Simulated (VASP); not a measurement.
Al2Zn:

```
CELL_PARAMETERS angstrom
2.80131 0.00000 0.00000
0.00000 4.85202 0.00000
0.00000 0.00000 6.82194
ATOMIC_POSITIONS crystal
Al 0.94094 0.26540 0.29606
Al 0.47896 0.88897 0.34129
Al 0.63589 0.14125 0.67335
Al 0.05339 0.66546 0.66162
Zn 0.96844 0.05177 0.97931
Zn 0.42238 0.48714 0.04837
```

The cell comes from a database or a generator and needn't be the stable form of this composition.

The cell isn't the ideal one: all atoms moved at random, sigma 0.25 Å a component.

| Property | Result |
| --- | --- |
| Program | VASP 6.6.1 |
| Task | relaxation of cell and atoms |
| Functional | PBE |
| Potentials or basis | VASP PAW PBE potentials, release 64 (Al, Zn) |
| Cutoff | 600 eV |
| k mesh | 9 × 6 × 4 |
| Occupations | methfessel-paxton, width 0.2 eV |
| Spin | no spin polarisation |

At the start: pressure 14.2 GPa; volume 15.45 Å³/atom.

Q: How do energy, volume and symmetry change on relaxing?

A: Over 28 steps the energy falls by 354.0 meV/atom and the volume is 16.14 Å³/atom (+4.4 %); space group C2/m (No. 12, to 0.05 Å).

Step by step:
| step | energy change (eV) | largest force (eV/Å) | pressure (GPa) | volume (Å³) |
| --- | --- | --- | --- | --- |
| 1 | 0.0000 | 4.3778 | 14.21 | 92.72 |
| 2 | -1.4249 | 0.5967 | -5.91 | 112.32 |
| 3 | -1.4691 | 0.8724 | -3.89 | 108.51 |
| 4 | -1.7260 | 0.7137 | -2.28 | 103.61 |
| 5 | -1.8808 | 0.6472 | 2.34 | 96.03 |
| 6 | -1.8841 | 0.6551 | 1.57 | 97.00 |
| 7 | -1.9629 | 0.4504 | 0.35 | 97.92 |
| 8 | -1.9939 | 0.3723 | -0.62 | 98.98 |
| 9 | -2.0369 | 0.2947 | -0.23 | 97.97 |
| 10 | -2.0609 | 0.3145 | 0.58 | 96.67 |
| 11 | -2.0850 | 0.1930 | -0.47 | 97.77 |
| 12 | -2.0909 | 0.1481 | -1.13 | 98.58 |
| 13 | -2.1055 | 0.1412 | -0.17 | 97.24 |
| 14 | -2.1073 | 0.1611 | 0.42 | 96.51 |
| 15 | -2.1134 | 0.1385 | 0.24 | 96.68 |
| 16 | -2.1159 | 0.1134 | 0.04 | 96.89 |
| 17 | -2.1205 | 0.0649 | -0.13 | 97.07 |
| 18 | -2.1216 | 0.0483 | -0.25 | 97.22 |
| 19 | -2.1223 | 0.0407 | 0.30 | 96.54 |
| 20 | -2.1224 | 0.0417 | 0.15 | 96.70 |
| 21 | -2.1231 | 0.0285 | 0.14 | 96.81 |
| 22 | -2.1233 | 0.0243 | 0.04 | 96.92 |
| 23 | -2.1235 | 0.0117 | -0.12 | 97.12 |
| 24 | -2.1235 | 0.0117 | -0.17 | 97.12 |
| 25 | -2.1237 | 0.0128 | -0.04 | 96.94 |
| 26 | -2.1237 | 0.0125 | -0.04 | 96.94 |
| 27 | -2.1237 | 0.0102 | -0.02 | 96.88 |
| 28 | -2.1237 | 0.0081 | 0.06 | 96.82 |

Final structure:
```
Al Zn
1.0
     2.79572   -0.00017    0.00159
     0.00037    4.93063   -0.03451
    -0.00199   -0.04640    7.02406
Al Zn
4 2
Direct
  0.99873 0.33457 0.32934
  0.49876 0.83471 0.32959
  0.50025 0.16604 0.67042
  0.00008 0.66586 0.67063
  0.00067 0.99939 0.99977
  0.50150 0.49943 0.00025
```

The PBE cell relaxation behind this (6 atoms in its input) took 47 min of wall time on one MPI rank of Intel Xeon Platinum 8488C (Sapphire Rapids). Command: `mpirun -np 1 vasp_std > vasp.out`. The host was shared with other jobs.
